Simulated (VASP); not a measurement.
## AlSn in VASP: convergence with ENCUT

AlSn:

```
CELL_PARAMETERS angstrom
4.19811 0.00000 0.00000
-2.09905 3.63567 0.00000
0.00000 0.00000 3.30685
ATOMIC_POSITIONS crystal
Sn 0.33357 0.66847 0.49795
Al 0.99133 0.99999 0.00111
```

The cell comes from a database or a generator and needn't be the stable form of this composition.

The cell isn't the ideal one: atoms moved at random, drawn with an rms of 0.02 Å.

```yaml
Program: VASP 6.6.1
Task: single point
Functional: PBEsol
Potentials_or_basis: VASP PAW PBE potentials, release 64 (Sn, Al)
Cutoff: 200 eV
k_mesh: 5 × 5 × 6
Occupations: methfessel-paxton, width 0.1 eV
Spin: no spin polarisation
```

These are the settings of the first run; the series varies ENCUT, with any setting tied to it.

Hardware: 1 thread of Intel(R) Xeon(R) 6975P-C (Granite Rapids), with other jobs on the host.

Problem. The values tried are 200 eV, 250 eV, 300 eV, 350 eV, 400 eV, 450 eV, 500 eV, 600 eV, 800 eV, loosest first. From which on does the energy stay within 1 meV/atom of the tightest run that finished?

Solution. From 350 eV on.

| ENCUT | energy less the tightest run, at zero smearing (meV/atom) | SCF cycles | CPU time (s) | peak memory (GiB) |
| --- | --- | --- | --- | --- |
| 200 eV | 4.90 | 11 | 3.3 | 0.12 |
| 250 eV | 2.64 | 11 | 3.7 | 0.14 |
| 300 eV | 1.38 | 11 | 4.2 | 0.14 |
| 350 eV | 0.57 | 11 | 6.8 | 0.15 |
| 400 eV | 0.20 | 11 | 7.8 | 0.17 |
| 450 eV | 0.11 | 11 | 11 | 0.18 |
| 500 eV | 0.09 | 11 | 8.4 | 0.19 |
| 600 eV | 0.04 | 11 | 15 | 0.22 |
| 800 eV | 0.00 | 11 | 22 | 0.27 |

The tightest run that finished is the yardstick and may itself not be fully converged.
